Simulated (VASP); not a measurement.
## MnSbSe2I: magnetic orders

Is MnSbSe2I a ferromagnet or an antiferromagnet at this level? The start is a cell from a database of measured crystal structures.

Method: PBEsol, spin-polarised, from parallel moments; plane waves and PAW (I, Sb, Se, Mn_pv), in the first sound run; inputs show where later runs differ, in VASP 6.6.1.

Most raw output is cut from this account.

## (1) The starting structure

Symmetry: C2/m, No. 12, monoclinic system. The conventional cell has a = 13.319 Å, b = 4.036 Å, c = 10.105 Å, α = 90.00°, β = 91.27°, γ = 90.00°. Nearest to I lie 2 Mn at 2.84 Å. Nearest to Sb lie 5 Se at 2.60 to 3.15 Å. Nearest to Se lie 3 Sb at 2.60 to 3.15 Å and 2 Mn at 2.78 Å. Nearest to Se lie 2 Mn at 2.66 to 2.77 Å and 2 Sb at 2.73 Å. Nearest to Mn lie 2 Se at 2.77 Å and 4 I at 2.84 Å. Nearest to Mn lie 6 Se at 2.66 to 2.78 Å. Farther neighbours and most contacts between anions are not listed.

As a file:

```xyz
10
Lattice="6.6595 -2.0179 0.0000 6.6595 2.0179 0.0000 -0.2240 0.0000 10.1025" Properties=species:S:1:pos:R:3 pbc="T T T"
I     8.2727    0.0000    9.3236
I     4.8223    0.0000    0.7789
Sb    9.3346    0.0000    3.1847
Sb    3.7604    0.0000    6.9178
Se    8.3853    0.0000    5.6046
Se    4.7098    0.0000    4.4979
Se   12.1616    0.0000    7.4960
Se    0.9334    0.0000    2.6066
Mn    0.0000    0.0000    0.0000
Mn   -0.1120    0.0000    5.0513
```

## (2) Magnetic order, start order fm, signs ++

Each run starts from other signs of the moments at the same geometry and cutoff; gentle mixing helps it keep them. Any wave vector in a name is a fraction of the reciprocal vectors of the first cell as typed.

INCAR reads:

```
SYSTEM = MnSbSe2I
PREC = Normal
ENCUT = 350
EDIFF = 1E-06
NELM = 150
ISMEAR = 0
SIGMA = 0.05
LREAL = .FALSE.
ALGO = Normal
GGA = PS
NBANDS = 47
ISPIN = 2
MAGMOM = 0 0 0 0 0 0 0 0 4 4
LMAXMIX = 4
LORBIT = 11
LWAVE = .FALSE.
LCHARG = .TRUE.
KPAR = 2
AMIX = 0.2
BMIX = 1E-04
AMIX_MAG = 0.8
BMIX_MAG = 1E-04
```

POSCAR reads:

```
MnSbSe2I
1.0
    6.6595000000     -2.0179500000      0.0000000000
    6.6595000000      2.0179500000      0.0000000000
   -0.2239658708      0.0000000000     10.1025177203
I Sb Se Mn
2 2 4 2
Direct
    0.6366400000      0.6366400000      0.9229000000
    0.3633600000      0.3633600000      0.0771000000
    0.7061500000      0.7061500000      0.3152400000
    0.2938500000      0.2938500000      0.6847600000
    0.6389000000      0.6389000000      0.5547700000
    0.3611000000      0.3611000000      0.4452300000
    0.9255800000      0.9255800000      0.7419900000
    0.0744200000      0.0744200000      0.2580100000
    0.0000000000      0.0000000000      0.0000000000
    0.0000000000      0.0000000000      0.5000000000
```

KPOINTS reads:

```
Automatic mesh
0
Gamma
5 5 2
0 0 0
```

Potentials, in the order of the species: I, Sb, Se and Mn_pv (PBE family, release 64).

Launch:

```console
> mpirun -np 2 vasp_std
```

The job ended after 2.6 min (2 MPI ranks of AMD EPYC 7R43, shared host; peak memory 0.7 GiB; 5.2 min of CPU time).

The magnetic state follows from one typed start and may not be the lowest. The gap is read on the k-mesh alone, so it is an upper bound where the band edges lie off the mesh. LASPH is off, so gradient terms of the non-spherical density inside the spheres are left out; for open d or f shells this can shift gaps and moments. The PAW data sets were made with PBE, which is usual practice but a small mismatch for other functionals.

A gap read on the k-mesh alone can miss the band edges.

This step gave:

```yaml
electronic_cycles: 18
electrons: 74
free_energy_toten: -50.3714 eV
fermi_energy: 5.107 eV
moment_of_the_cell_from_the_last_line_of_the_log: 10.000 μB
metallic: no
gap_on_the_k_mesh: 0.4795 eV
least_direct_gap_on_the_k_mesh: 0.4795 eV
```

Spin moment in the PAW sphere by atom:

| atom | spin moment in the PAW sphere (μB) |
| --- | --- |
| I1 | 0.08 |
| I2 | 0.08 |
| Sb3 | 0.05 |
| Sb4 | 0.05 |
| Se5 | 0.05 |
| Se6 | 0.05 |
| Se7 | 0.04 |
| Se8 | 0.04 |
| Mn9 | 4.30 |
| Mn10 | 4.29 |

Force by atom:

| atom | x (eV/Å) | y (eV/Å) | z (eV/Å) | size |
| --- | --- | --- | --- | --- |
| I1 | -0.235 | 0.000 | 0.089 | 0.252 |
| I2 | 0.235 | 0.000 | -0.089 | 0.252 |
| Sb3 | 0.354 | 0.000 | -0.070 | 0.361 |
| Sb4 | -0.354 | 0.000 | 0.070 | 0.361 |
| Se5 | -0.261 | 0.000 | 0.199 | 0.328 |
| Se6 | 0.261 | 0.000 | -0.199 | 0.328 |
| Se7 | 0.302 | 0.000 | 0.016 | 0.302 |
| Se8 | -0.302 | 0.000 | -0.016 | 0.302 |
| Mn9 | 0.000 | 0.000 | 0.000 | 0.000 |
| Mn10 | 0.000 | 0.000 | 0.000 | 0.000 |

Spin density in the ac plane of the conventional cell at fractional y = 0.000, with atoms of I and Sb and Se and Mn within 0.2 Å of it.

Ten even steps from '0' (0.0 e/Å³) to '9' (5.8 e/Å³), each cell a mean:
```
73000000000000000000000000000000000015
10000000000000000000000000000000000001
00000000000000000000000000000000000000
00000000000000000000000000000000000000
00000000000000000000000000000000000000
00000000000000000000000000000000000000
00000000000000000000000000000000000000
00000000000000000000000000000000000000
00000000000000000000000000000000000000
00000000000000000000000000000000000000
31000000000000000000000000000000000002
94000000000000000000000000000000000027
73000000000000000000000000000000000015
10000000000000000000000000000000000001
00000000000000000000000000000000000000
00000000000000000000000000000000000000
00000000000000000000000000000000000000
00000000000000000000000000000000000000
00000000000000000000000000000000000000
00000000000000000000000000000000000000
00000000000000000000000000000000000000
00000000000000000000000000000000000000
31000000000000000000000000000000000002
94000000000000000000000000000000000027
```
Columns run along a (13.3 Å), rows up along c (10.1 Å), edges of the conventional cell, whose origin can differ from the input's. Atoms in or near the plane, at fractional coordinates: I at (0.64, 0.92), I at (0.36, 0.08), Sb at (0.71, 0.32), Sb at (0.29, 0.68), Se at (0.64, 0.55), Se at (0.36, 0.45), Se at (0.93, 0.74), Se at (0.07, 0.26), Mn at (0.00, 0.00), Mn at (0.00, 0.50).

Valence density in the ac plane of the conventional cell at fractional y = 0.000, with atoms of I and Sb and Se and Mn within 0.2 Å of it. It is the smooth field of the valence electrons, not physical close to the nuclei.

Ten steps, logarithmic in the rise over the least value, from '0' (0 e/Å³) to '9' (15 e/Å³), each cell a mean:
```
97433333333344443333344434443333333369
65333333333333333333344203443333333345
33333333333333333333344334443333333333
33333333333333333333334444433333334443
33333333333333333333333343333333344444
43333333334433333333333333333333444344
43333333343333333333333333333333444344
33333333332133333333333333333333344444
33333333333333333333333444433333334443
43333333333444333333334444443333333334
76433333333444433333344424443333333357
98533333333444444333344444443333333479
97433333333443344333334444433333333369
65333333333443344333333344433333333345
33333333333444444333333334333333333333
34444333333344433333333333323333333333
44444433333333333333333333223433333333
44334433333333333333333333334333333333
44444433333333333333333333333333333333
34444333333344443333333333333333333333
33333333333444444333333333333333333333
43333333333442244333333333333333333333
76433333333442244333333333333333333357
98533333333444444333334444433333333479
```
Columns run along a (13.3 Å), rows up along c (10.1 Å), edges of the conventional cell, whose origin can differ from the input's. Atoms in or near the plane, at fractional coordinates: I at (0.64, 0.92), I at (0.36, 0.08), Sb at (0.71, 0.32), Sb at (0.29, 0.68), Se at (0.64, 0.55), Se at (0.36, 0.45), Se at (0.93, 0.74), Se at (0.07, 0.26), Mn at (0.00, 0.00), Mn at (0.00, 0.50).

The largest moment at the end is 4.30 μB, and the moments of the cell sum to 10.00 μB.

## (3) Magnetic order, start order AFM 1, signs +-

This step: PBEsol, spin-polarised, from moments of both signs; plane waves and PAW (I, Sb, Se, Mn_pv) (VASP 6.6.1).

INCAR: that of step 2 with these lines changed.

```diff
@@ -12,3 +12,3 @@
 ISPIN = 2
-MAGMOM = 0 0 0 0 0 0 0 0 4 4
+MAGMOM = 0 0 0 0 0 0 0 0 4 -4
 LMAXMIX = 4
```

POSCAR is that of step 2.

KPOINTS is that of step 2.

Launch:

```console
> mpirun -np 2 vasp_std
```

Elapsed: 2.6 min, on 2 MPI ranks; peak memory 0.71 GiB.

This step gave:

```yaml
electronic_cycles: 17
free_energy_toten: -50.4517 eV
fermi_energy: 5.024 eV
gap_on_the_k_mesh: 0.5864 eV
least_direct_gap_on_the_k_mesh: 0.5875 eV
```

Spin moment in the PAW sphere by atom:

| atom | spin moment in the PAW sphere (μB) |
| --- | --- |
| I1 | 0.06 |
| I2 | 0.06 |
| Sb3 | -0.02 |
| Sb4 | -0.02 |
| Se5 | -0.02 |
| Se6 | -0.02 |
| Se7 | -0.01 |
| Se8 | -0.01 |
| Mn9 | 4.26 |
| Mn10 | -4.24 |

Force by atom:

| atom | x (eV/Å) | y (eV/Å) | z (eV/Å) | size |
| --- | --- | --- | --- | --- |
| I1 | -0.255 | 0.000 | 0.091 | 0.271 |
| I2 | 0.255 | 0.000 | -0.091 | 0.271 |
| Sb3 | 0.357 | 0.000 | -0.089 | 0.368 |
| Sb4 | -0.357 | 0.000 | 0.089 | 0.368 |
| Se5 | -0.314 | 0.000 | 0.185 | 0.365 |
| Se6 | 0.314 | 0.000 | -0.185 | 0.365 |
| Se7 | 0.349 | 0.000 | 0.036 | 0.351 |
| Se8 | -0.349 | 0.000 | -0.036 | 0.351 |
| Mn9 | 0.000 | 0.000 | 0.000 | 0.000 |
| Mn10 | 0.000 | 0.000 | 0.000 | 0.000 |

Spin density in the ac plane of the conventional cell at fractional y = 0.000, with atoms of I and Sb and Se and Mn within 0.2 Å of it.

Values in e/Å³, 13 rows by 16 columns, each cell a mean:
```
 1.7  0.1  0.0  0.0  0.0  0.0  0.0  0.0  0.0  0.0  0.0  0.0  0.0  0.0  0.0  1.2
 0.1  0.0  0.0  0.0  0.0  0.0  0.0  0.0  0.0  0.0  0.0  0.0  0.0  0.0  0.0  0.0
 0.0  0.0  0.0  0.0  0.0  0.0  0.0  0.0  0.0  0.0  0.0  0.0  0.0  0.0  0.0  0.0
 0.0  0.0  0.0  0.0  0.0  0.0  0.0  0.0  0.0  0.0  0.0  0.0  0.0  0.0  0.0  0.0
 0.0  0.0  0.0  0.0  0.0  0.0  0.0  0.0  0.0  0.0  0.0  0.0  0.0  0.0  0.0  0.0
-0.8 -0.1  0.0  0.0  0.0  0.0  0.0  0.0  0.0  0.0  0.0  0.0  0.0  0.0  0.0 -0.5
-3.2 -0.1  0.0  0.0  0.0  0.0  0.0  0.0  0.0  0.0  0.0  0.0  0.0  0.0 -0.1 -2.2
-0.3  0.0  0.0  0.0  0.0  0.0  0.0  0.0  0.0  0.0  0.0  0.0  0.0  0.0  0.0 -0.3
 0.0  0.0  0.0  0.0  0.0  0.0  0.0  0.0  0.0  0.0  0.0  0.0  0.0  0.0  0.0  0.0
 0.0  0.0  0.0  0.0  0.0  0.0  0.0  0.0  0.0  0.0  0.0  0.0  0.0  0.0  0.0  0.0
 0.0  0.0  0.0  0.0  0.0  0.0  0.0  0.0  0.0  0.0  0.0  0.0  0.0  0.0  0.0  0.0
 0.1  0.0  0.0  0.0  0.0  0.0  0.0  0.0  0.0  0.0  0.0  0.0  0.0  0.0  0.0  0.1
 2.6  0.1  0.0  0.0  0.0  0.0  0.0  0.0  0.0  0.0  0.0  0.0  0.0  0.0  0.0  1.7
```
Columns run along a (13.3 Å), rows up along c (10.1 Å), edges of the conventional cell, whose origin can differ from the input's. Atoms in or near the plane, at fractional coordinates: I at (0.64, 0.92), I at (0.36, 0.08), Sb at (0.71, 0.32), Sb at (0.29, 0.68), Se at (0.64, 0.55), Se at (0.36, 0.45), Se at (0.93, 0.74), Se at (0.07, 0.26), Mn at (0.00, 0.00), Mn at (0.00, 0.50).

Valence density in the ac plane of the conventional cell at fractional y = 0.000, with atoms of I and Sb and Se and Mn within 0.2 Å of it. It is the smooth field of the valence electrons, not physical close to the nuclei.

Ten steps, logarithmic in the rise over the least value, from '0' (0 e/Å³) to '9' (15 e/Å³), each cell a mean:
```
97433333333344443333344434443333333369
65333333333333333333344203443333333346
33333333333333333333344334443333333333
33333333333333333333334444433333334443
33333333333333333333333343333333344444
43333333334433333333333333333333444344
43333333343333333333333333333333444344
33333333332133333333333333333333344444
33333333333333333333333444433333334443
43333333333444333333334444443333333334
76433333333444433333344424443333333357
98533333333444444333344444443333333479
97433333333443344333334444433333333369
65333333333443344333333344433333333345
33333333333444444333333334333333333333
34444333333344433333333333323333333333
44444433333333333333333333223433333333
44334433333333333333333333334333333333
44444433333333333333333333333333333333
34444333333344443333333333333333333333
33333333333444444333333333333333333333
43333333333442244333333333333333333333
76433333333442244333333333333333333357
98533333333444444333334444433333333479
```
Columns run along a (13.3 Å), rows up along c (10.1 Å), edges of the conventional cell, whose origin can differ from the input's. Atoms in or near the plane, at fractional coordinates: I at (0.64, 0.92), I at (0.36, 0.08), Sb at (0.71, 0.32), Sb at (0.29, 0.68), Se at (0.64, 0.55), Se at (0.36, 0.45), Se at (0.93, 0.74), Se at (0.07, 0.26), Mn at (0.00, 0.00), Mn at (0.00, 0.50).

The largest moment at the end is 4.26 μB, and the moments of the cell sum to 0.00 μB.

## (4) No spin polarisation

This step: PBEsol, no spin polarisation; plane waves and PAW (I, Sb, Se, Mn_pv) (VASP 6.6.1).

A run without spin shows what magnetism as such gains.

INCAR: that of step 3 with these lines changed.

```diff
@@ -11,8 +11,5 @@
 NBANDS = 47
-ISPIN = 2
-MAGMOM = 0 0 0 0 0 0 0 0 4 -4
-LMAXMIX = 4
 LORBIT = 11
 LWAVE = .FALSE.
-LCHARG = .TRUE.
+LCHARG = .FALSE.
 KPAR = 2
```

POSCAR is that of step 3.

KPOINTS is that of step 3.

Launch:

```console
> mpirun -np 2 vasp_std
```

Elapsed: 2.2 min, on 2 MPI ranks; peak memory 0.53 GiB; 4.4 min of CPU time.

This run has no spin polarisation, although Mn can carry a moment. The k-mesh is coarse for a metal.

This step gave:

```
electronic cycles       : 33
free energy (TOTEN)     : -45.80 eV
energy at zero smearing : -45.77 eV
Fermi energy            : 4.925 eV
metallic                : yes
```

Force by atom:

| atom | x (eV/Å) | y (eV/Å) | z (eV/Å) | size |
| --- | --- | --- | --- | --- |
| I1 | -1.28 | 0.00 | 0.69 | 1.45 |
| I2 | 1.28 | 0.00 | -0.69 | 1.45 |
| Sb3 | 0.36 | 0.00 | -0.35 | 0.50 |
| Sb4 | -0.36 | 0.00 | 0.35 | 0.50 |
| Se5 | -1.38 | 0.00 | -0.23 | 1.40 |
| Se6 | 1.38 | 0.00 | 0.23 | 1.40 |
| Se7 | 0.92 | 0.00 | -0.07 | 0.92 |
| Se8 | -0.92 | 0.00 | 0.07 | 0.92 |
| Mn9 | 0.00 | 0.00 | 0.00 | 0.00 |
| Mn10 | 0.00 | 0.00 | 0.00 | 0.00 |

Energy at zero smearing: -45.77405 eV.

## (5) Summary

This step: collinear magnetic orders, PBEsol; plane waves and PAW (VASP 6.6.1).

No new run; the numbers come from the runs before.

This step gave:

* mean moment in the lowest run: 4.249 μB

Orders, by row:

| order | signs | energy above the lowest (meV/magnetic atom) | total moment (μB) | mean moment on carriers (μB) | gap on the mesh (eV) | signs at the end, of the atoms given a moment |
| --- | --- | --- | --- | --- | --- | --- |
| fm | ++ | 40.13 | 10 | 4.293 | 0.4795 | ++ |
| afm 1 | +- | 0 | -5.00e-6 | 4.25 | 0.5864 | +- |
| nm |  | 2339 | 0 | 0 | 0 | - |

## (6) Outcome

* mean moment in the lowest run: 4.25 μB

In words: The lowest run started as afm 1 and holds 4.25 μB on average over the atoms that were given a moment; the next state, from fm, lies 40.1 meV a magnetic atom higher. It ends with the signs +- and a net moment of 0.00 μB a cell: opposed moments that cancel. Only these collinear orders were tried, and their comparison leaves spin-orbit coupling out.

[Lines on the potential files, build, host, timing and source positions are cut from VASP's logs without a mark.]

[Logs are printed without paths, hosts, clocks, repeated set-up lines and the standing remarks that a program may print on its own settings, such as how far it seeks lower states.]

[Hosts, paths, dates, database ids (printed as entryN), source tags and the programs' standing remarks are cut or masked in the printed files.]

[Runs that stopped without an error message from VASP are left out.]

[In band tables of VASP the shares of atoms and orbitals are scaled to a sum of 1 inside the atoms' spheres.]
